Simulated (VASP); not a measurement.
# Sn3Bi (Pm-3m) in VASP: a series of runs

The runs below take Sn3Bi through single point, with r2SCAN.

Program: VASP 6.6.1. These are calculated values, not measurements. Logs are shortened: lines on timing, memory, paths and dates and some standing lists are left out, and cuts for length are marked.

**1. The cell of the first run**

Symmetry: Pm-3m, No. 221, cubic system. The conventional cell has a = 4.750 Å, b = 4.750 Å, c = 4.750 Å, α = 90.00°, β = 90.00°, γ = 90.00°. Within 4.4 Å of Sn (site symmetry 4/mmm) lie 8 Sn at 3.36 Å and 4 Bi at 3.36 Å. Bi (site symmetry m-3m) has 12 Sn at 3.36 Å within 4.4 Å.

**2. Single point, r2SCAN (26.80 Å³/atom)**

File POSCAR:

```
Sn3Bi
1.0
    4.7503717282      0.0000000000      0.0000000000
    0.0000000000      4.7503717282      0.0000000000
    0.0000000000      0.0000000000      4.7503717282
Sn Bi
3 1
Direct
    0.0000000000      0.5000000000      0.5000000000
    0.5000000000      0.0000000000      0.5000000000
    0.5000000000      0.5000000000      0.0000000000
    0.0000000000      0.0000000000      0.0000000000
```

File INCAR.step1:

```
  PREC = Accurate
  ENCUT = 520
  ISMEAR = 0
  SIGMA = 0.1
  LREAL = False
  LASPH = True
  NELM = 60
  NBANDS = 36
  GGA = PE
  ALGO = Normal
  EDIFF = 1E-4
  LWAVE = True
  LCHARG = False
```

File INCAR.step2:

```
  PREC = Accurate
  ENCUT = 520
  EDIFF = 1E-6
  ISMEAR = 0
  SIGMA = 0.1
  LREAL = False
  LASPH = True
  NELM = 60
  ALGO = Normal
  ISIF = 2
  LWAVE = False
  LCHARG = True
  METAGGA = R2SCAN
  LMIXTAU = True
  LELF = True
  LVHAR = True
  NBANDS = 36
  ISTART = 1
```

File KPOINTS:

```
Automatic mesh
0
Gamma
  10 10 10
```

Potentials or basis: VASP PAW PBE potentials, release 64 (Sn_d, Bi_d).

On the command line:

```console
> cat potpaw_PBE.64/Sn_d/POTCAR potpaw_PBE.64/Bi_d/POTCAR > POTCAR
> cp INCAR.step1 INCAR
> mpirun -np 1 vasp_std > vasp.out
> cp INCAR.step2 INCAR
> mpirun -np 1 vasp_std > vasp.out
```

OUTCAR:

```text
PREC = Accurate
   ENCUT = 520
   EDIFF = 1E-6
   ISMEAR = 0
   LREAL = False
   LASPH = True
   NELM = 60
   ISIF = 2
   METAGGA = R2SCAN
   ISTART = 1

 ion  position               nearest neighbor table
   1  0.000  0.500  0.500-   2 3.36   3 3.36   4 3.36   3 3.36   4 3.36   2 3.36   4 3.36   4 3.36
                             2 3.36   3 3.36   3 3.36   2 3.36
   2  0.500  0.000  0.500-   1 3.36   3 3.36   4 3.36   3 3.36   4 3.36   1 3.36   3 3.36   3 3.36
                             1 3.36   4 3.36   4 3.36   1 3.36
   3  0.500  0.500  0.000-   1 3.36   2 3.36   4 3.36   1 3.36   2 3.36   2 3.36   4 3.36   2 3.36
                             1 3.36   4 3.36   1 3.36   4 3.36
   4  0.000  0.000  0.000-   1 3.36   2 3.36   3 3.36   1 3.36   2 3.36   1 3.36   3 3.36   1 3.36
                             2 3.36   3 3.36   2 3.36   3 3.36

  LATTYP: Found a simple cubic cell.
 ALAT       =     4.7503717282

  Lattice vectors:

 A1 = (   4.7503717282,   0.0000000000,   0.0000000000)
 A2 = (   0.0000000000,   4.7503717282,   0.0000000000)
 A3 = (   0.0000000000,   0.0000000000,   4.7503717282)

Analysis of symmetry for initial positions (statically):
=====================================================================
 Subroutine PRICEL returns:
 Original cell was already a primitive cell.

 Routine SETGRP: Setting up the symmetry group for a
 simple cubic supercell.

 Subroutine GETGRP returns: Found 48 space group operations
 (whereof 48 operations were pure point group operations)
 out of a pool of 48 trial point group operations.

The static configuration has the point symmetry O_h .

Analysis of symmetry for dynamics (positions and initial velocities):
=====================================================================
 Subroutine PRICEL returns:
 Original cell was already a primitive cell.

 Routine SETGRP: Setting up the symmetry group for a
 simple cubic supercell.

 Subroutine GETGRP returns: Found 48 space group operations
 (whereof 48 operations were pure point group operations)
 out of a pool of 48 trial point group operations.

The dynamic configuration has the point symmetry O_h .

 Subroutine INISYM returns: Found 48 space group operations
 (whereof 48 operations are pure point group operations),
 and found     1 'primitive' translations

----------------------------------------------------------------------------------------

                                     Primitive cell

  volume of cell :     107.1970

  direct lattice vectors                    reciprocal lattice vectors
     4.750371728  0.000000000  0.000000000     0.210509842  0.000000000  0.000000000
     0.000000000  4.750371728  0.000000000     0.000000000  0.210509842  0.000000000
     0.000000000  0.000000000  4.750371728     0.000000000  0.000000000  0.210509842

  length of vectors
     4.750371728  4.750371728  4.750371728     0.210509842  0.210509842  0.210509842

  position of ions in fractional coordinates (direct lattice)
     0.000000000  0.500000000  0.500000000
     0.500000000  0.000000000  0.500000000
     0.500000000  0.500000000  0.000000000
     0.000000000  0.000000000  0.000000000

  ion indices of the primitive-cell ions
   primitive index   ion index
                 1           1
                 2           2
                 3           3
                 4           4

----------------------------------------------------------------------------------------

 KPOINTS: Automatic mesh

Automatic generation of k-mesh.
 Grid dimensions read from file:
 generate k-points for:   10   10   10

 Generating k-lattice:

  Cartesian coordinates                     Fractional coordinates (reciprocal lattice)
     0.021050984  0.000000000  0.000000000     0.100000000  0.000000000  0.000000000
     0.000000000  0.021050984  0.000000000     0.000000000  0.100000000  0.000000000
     0.000000000  0.000000000  0.021050984     0.000000000  0.000000000  0.100000000

  Length of vectors
     0.021050984  0.021050984  0.021050984

  Shift w.r.t. Gamma in fractional coordinates (k-lattice)
     0.000000000  0.000000000  0.000000000

 Subroutine IBZKPT returns following result:
 ===========================================

 Found     56 irreducible k-points:

 Following reciprocal coordinates:
            Coordinates               Weight
  0.000000  0.000000  0.000000      1.000000
  0.100000  0.000000  0.000000      6.000000
  0.200000  0.000000  0.000000      6.000000
  0.300000  0.000000  0.000000      6.000000
  0.400000  0.000000  0.000000      6.000000
  0.500000  0.000000  0.000000      3.000000
[... 16 lines left out ...]
  0.200000  0.100000  0.100000     24.000000
  0.300000  0.100000  0.100000     24.000000
 [... further k-points ...]
   k-points           NKPTS =     56   k-points in BZ     NKDIM =     56   number of bands    NBANDS=     36
   number of dos      NEDOS =    301   number of ions     NIONS =      4
   total plane-waves  NPLWV =  46656
   dimension x,y,z NGX =    36 NGY =   36 NGZ =   36
   dimension x,y,z NGXF=    72 NGYF=   72 NGZF=   72
   ions per type =               3   1
   NGX,Y,Z   is equivalent  to a cutoff of  12.60, 12.60, 12.60 a.u.
   NGXF,Y,Z  is equivalent  to a cutoff of  25.20, 25.20, 25.20 a.u.
 SYSTEM =  unknown system
   PREC   = accura    normal or accurate (medium, high low for compatibility)
   ISTART =      1    job   : 0-new  1-cont  2-samecut
   ICHARG =      0    charge: 1-file 2-atom 10-const
   ISPIN  =      1    spin polarized calculation?
   LNONCOLLINEAR =      F non collinear calculations
   LSORBIT =      F    spin-orbit coupling
   LASPH  =      T    aspherical Exc in radial PAW
   ENCUT  =  520.0 eV  38.22 Ry    6.18 a.u.   8.83  8.83  8.83*2*pi/ulx,y,z
   NELM   =     60;   NELMIN=  2; NELMDL=  0     # of ELM steps
   EDIFF  = 0.1E-05   stopping-criterion for ELM
   LREAL  =      F    real-space projection
   EDIFFG = 0.1E-04   stopping-criterion for IOM
   NSW    =      0    number of steps for IOM
   IBRION =     -1    ionic relax: 0-MD 1-quasi-New 2-CG
   NFREE  =      0    steps in history (QN), initial steepest desc. (CG)
   ISIF   =      2    stress and relaxation
   ISYM   =      2    0-nonsym 1-usesym 2-fastsym
   POTIM  = 0.5000    time-step for ionic-motion
   TEBEG  =    0.0;   TEEND  =   0.0 temperature during run
   PSTRESS=    0.0 pullay stress
   NELECT =      57.0000    total number of electrons
   NUPDOWN=      -1.0000    fix difference up-down
   EMIN   =  10.00;   EMAX   =-10.00  energy-range for DOS
   EFERMI =   0.00;   METHOD = LEGACY
   ISMEAR =     0;   SIGMA  =   0.10  broadening in eV -4-tet -1-fermi 0-gaus
   EFERMI_NEDOS =   21; number of points for ismear=-14 and -15
   IALGO  =     38    algorithm
   IMIX   =      4    mixing-type and parameters
     AMIX     =   0.40;   BMIX     =  1.00
     AMIX_MAG =   1.60;   BMIX_MAG =  1.00
  volume/ion in A,a.u.               =      26.80       180.85
  Fermi-wavevector in a.u.,A,eV,Ry     =   1.326291  2.506327 23.933302  1.759048
  Thomas-Fermi vector in A             =   2.455689
   LORBIT       =      0    0 simple, 1 ext, 2 COOP (PROOUT), +10 PAW based schemes
   METAGGA = R2SCAN    functional components
   LHFCALC =     F    Hartree Fock is set to
   AEXX    =    0.0000 exact exchange contribution
   IVDW    =     0    specifies the selected vdW correction
   LEPSILON=     F    determine dielectric tensor
   LRPA    =     F    only Hartree local field effects (RPA)
 non-spin polarized calculation
 Gauss-broadening in eV      SIGMA  =   0.10
  energy-cutoff  :      520.00
  volume of cell :      107.20
 maximum number of plane-waves:      2945
 NGX is ok and might be reduce to    36
   NGX = 17   NGY = 17   NGZ = 17

 number of electron      57.0000013 magnetization

 Free energy of the ion-electron system (eV)
  ---------------------------------------------------
  ext. energy  EPLUGINS =         0.00000000
  ---------------------------------------------------
  free energy    TOTEN  =      -131.66778549 eV

  energy without entropy =     -131.66010265  energy(sigma->0) =     -131.66394407

 E-fermi :   8.7946     XC(G=0): -11.4969

 val. band max:        8.7548125386   @ k =   0.2000   0.2000   0.2000
 cond. band min:       8.8161747432   @ k =   0.5000   0.3000   0.0000
 fundamental gap:      0.0613622047
 Fermi energy:         8.7945855427

 k-point     1 :       0.0000    0.0000    0.0000
  band No.  band energies     occupation
      1     -14.9928      2.00000
      2     -14.9928      2.00000
      3     -14.9928      2.00000
      4     -14.9879      2.00000
      5     -14.9879      2.00000
      6     -13.7084      2.00000
[... 28 lines left out ...]
     35      14.5648      0.00000
     36      14.5648      0.00000

 k-point     2 :       0.1000    0.0000    0.0000
  band No.  band energies     occupation
      1     -14.9926      2.00000
      2     -14.9916      2.00000
      3     -14.9916      2.00000
      4     -14.9874      2.00000
      5     -14.9867      2.00000
      6     -13.7079      2.00000
[... 28 lines left out ...]
     35      14.6726      0.00000
     36      14.8446      0.00000

 k-point     3 :       0.2000    0.0000    0.0000
  band No.  band energies     occupation
      1     -14.9921      2.00000
      2     -14.9884      2.00000
      3     -14.9884      2.00000
      4     -14.9861      2.00000
      5     -14.9837      2.00000
      6     -13.7065      2.00000
[... 28 lines left out ...]
     35      14.8317      0.00000
     36      15.2599      0.00000
[... 742 lines left out ...]
 k-point    23 :       0.2000    0.1000    0.1000
  band No.  band energies     occupation
      1     -14.9903      2.00000
      2     -14.9888      2.00000
      3     -14.9878      2.00000
      4     -14.9837      2.00000
      5     -14.9823      2.00000
      6     -13.6983      2.00000
[... 28 lines left out ...]
     35      14.8070      0.00000
     36      15.2175      0.00000

 k-point    24 :       0.3000    0.1000    0.1000
  band No.  band energies     occupation
      1     -14.9898      2.00000
      2     -14.9860      2.00000
      3     -14.9846      2.00000
      4     -14.9819      2.00000
      5     -14.9788      2.00000
      6     -13.6956      2.00000
[... 28 lines left out ...]
     35      14.4054      0.00000
     36      15.1530      0.00000

 [... further k-points ...]
[... 5 lines left out ...]
  --------------------------------------------------------------------------------------
  -------------------------------------------------------------------------------------
  Total        2.4730750      2.4730750      2.4730750     -0.0000000      0.0000000     -0.0000000
  in kB       36.9628185     36.9628185     36.9628185     -0.0000000      0.0000000     -0.0000000
  external PRESSURE =      36.9628185 kB  Pullay stress =       0.0000000 kB

 VOLUME and BASIS-vectors are now :
 -----------------------------------------------------------------------------
  energy-cutoff  :      520.00
  volume of cell :      107.20
      direct lattice vectors                 reciprocal lattice vectors
     4.750371728  0.000000000  0.000000000     0.210509842  0.000000000  0.000000000
     0.000000000  4.750371728  0.000000000     0.000000000  0.210509842  0.000000000
     0.000000000  0.000000000  4.750371728     0.000000000  0.000000000  0.210509842

 POSITION                                       TOTAL-FORCE (eV/Angst)
 -----------------------------------------------------------------------------------
      0.00000      2.37519      2.37519         0.000000      0.000000      0.000000
      2.37519      0.00000      2.37519         0.000000      0.000000      0.000000
      2.37519      2.37519      0.00000         0.000000      0.000000      0.000000
      0.00000      0.00000      0.00000         0.000000      0.000000      0.000000
 -----------------------------------------------------------------------------------
    total drift:                                0.000000      0.000000      0.000000

  FREE ENERGIE OF THE ION-ELECTRON SYSTEM (eV)
  ---------------------------------------------------
  free  energy   TOTEN  =      -131.6677854897 eV

  energy  without entropy=     -131.6601026521  energy(sigma->0) =     -131.66394407
```

It took 12 min on 1 thread of Intel Xeon 8259CL, shared host; peak memory 0.34 GiB.

Results:

```yaml
Free_energy: -131.6678 eV
Pressure: 3.7 GPa
Band_gap_on_the_k_mesh: zero (an odd number of electrons rules out a gap without spin polarisation)
```

Levels at points of the mesh, in eV from the Fermi level:
```csv
k point,band 25,band 26,band 27,band 28,band 29,band 30,band 31,band 32
"(0.00, 0.00, 0.00)",-4.56,-4.56,-4.56,1.34,1.34,1.34,1.85,1.85
"(0.50, 0.00, 0.00)",-2.82,-2.82,-2.18,-2.18,-0.84,-0.40,2.70,2.92
"(0.50, 0.50, 0.00)",-1.93,-1.28,-1.28,-1.27,-0.77,-0.24,-0.24,-0.22
"(0.50, 0.50, 0.50)",-5.64,-5.64,-5.64,-5.18,5.07,5.07,5.07,5.85
```

Caveat: the cell stands under pressure; the PAW data sets were made with another functional, which shifts forces and pressure a little; spin-orbit coupling is left out, which moves the levels of the heavy elements.

**3. Single point, r2SCAN (27.65 Å³/atom)**

This run uses another cell than the first one, of 27.65 Å³/atom.

File POSCAR:

```
Sn3Bi
1.0
    4.8003793160      0.0000000000      0.0000000000
    0.0000000000      4.8003793160      0.0000000000
    0.0000000000      0.0000000000      4.8003793160
Sn Bi
3 1
Direct
    0.0000000000      0.5000000000      0.5000000000
    0.5000000000      0.0000000000      0.5000000000
    0.5000000000      0.5000000000      0.0000000000
    0.0000000000      0.0000000000      0.0000000000
```

File INCAR.step1:

```
SYSTEM = Sn3Bi
PREC     = Accurate       ! precision mode
ENCUT    = 520            ! plane-wave cutoff, eV
ISMEAR   = 0              ! smearing method
SIGMA    = 0.1            ! smearing width, eV
LREAL    = .FALSE.        ! projectors in reciprocal space
LASPH    = .TRUE.         ! aspherical terms in the spheres
NELM     = 60             ! most SCF steps
NBANDS   = 36             ! bands
GGA      = PE             ! functional
ALGO     = Normal         ! electronic algorithm
EDIFF    = 1E-4           ! SCF threshold, eV
LWAVE    = .TRUE.         ! write WAVECAR
LCHARG   = .FALSE.        ! write CHGCAR
```

File INCAR.step2:

```
SYSTEM = Sn3Bi
PREC     = Accurate       ! precision mode
ENCUT    = 520            ! plane-wave cutoff, eV
EDIFF    = 1E-6           ! SCF threshold, eV
ISMEAR   = 0              ! smearing method
SIGMA    = 0.1            ! smearing width, eV
LREAL    = .FALSE.        ! projectors in reciprocal space
LASPH    = .TRUE.         ! aspherical terms in the spheres
NELM     = 60             ! most SCF steps
ALGO     = Normal         ! electronic algorithm
ISIF     = 2              ! what is computed and relaxed
LWAVE    = .FALSE.        ! write WAVECAR
LCHARG   = .FALSE.        ! write CHGCAR
METAGGA  = R2SCAN         ! meta-GGA
LMIXTAU  = .TRUE.       
NBANDS   = 36             ! bands
ISTART   = 1
```

File KPOINTS:

```
regular mesh
0
G
  10 10 10
  0 0 0
```

Potentials or basis: VASP PAW PBE potentials, release 64 (Sn_d, Bi_d).

On the command line:

```console
> cat potpaw_PBE.64/Sn_d/POTCAR potpaw_PBE.64/Bi_d/POTCAR > POTCAR
> cp INCAR.step1 INCAR
> mpirun -np 1 vasp_std > vasp.out
> cp INCAR.step2 INCAR
> mpirun -np 1 vasp_std > vasp.out
```

Wall time 11 min (1 thread of Intel Xeon 8259CL, shared host); peak memory 0.34 GiB.

It converged, with:

```
Free energy            : -131.7262 eV
Pressure               : 1.7 GPa
Band gap on the k mesh : zero (an odd number of electrons rules out a gap without spin polarisation)
```

Levels at points of the mesh, in eV from the Fermi level:
| k point | band 26 | band 27 | band 28 | band 29 | band 30 | band 31 |
| --- | --- | --- | --- | --- | --- | --- |
| (0.00, 0.00, 0.00) | -4.40 | -4.40 | 1.31 | 1.31 | 1.31 | 1.83 |
| (0.50, 0.00, 0.00) | -2.71 | -2.08 | -2.08 | -0.78 | -0.33 | 2.52 |
| (0.50, 0.50, 0.00) | -1.30 | -1.30 | -1.22 | -0.79 | -0.20 | -0.20 |
| (0.50, 0.50, 0.50) | -5.44 | -5.44 | -5.00 | 4.89 | 4.89 | 4.89 |

Caveat: the PAW data sets were made with another functional, which shifts forces and pressure a little; spin-orbit coupling is left out, which moves the levels of the heavy elements.

The gap in the log of VASP goes by the Fermi energy; the results here count the filled bands.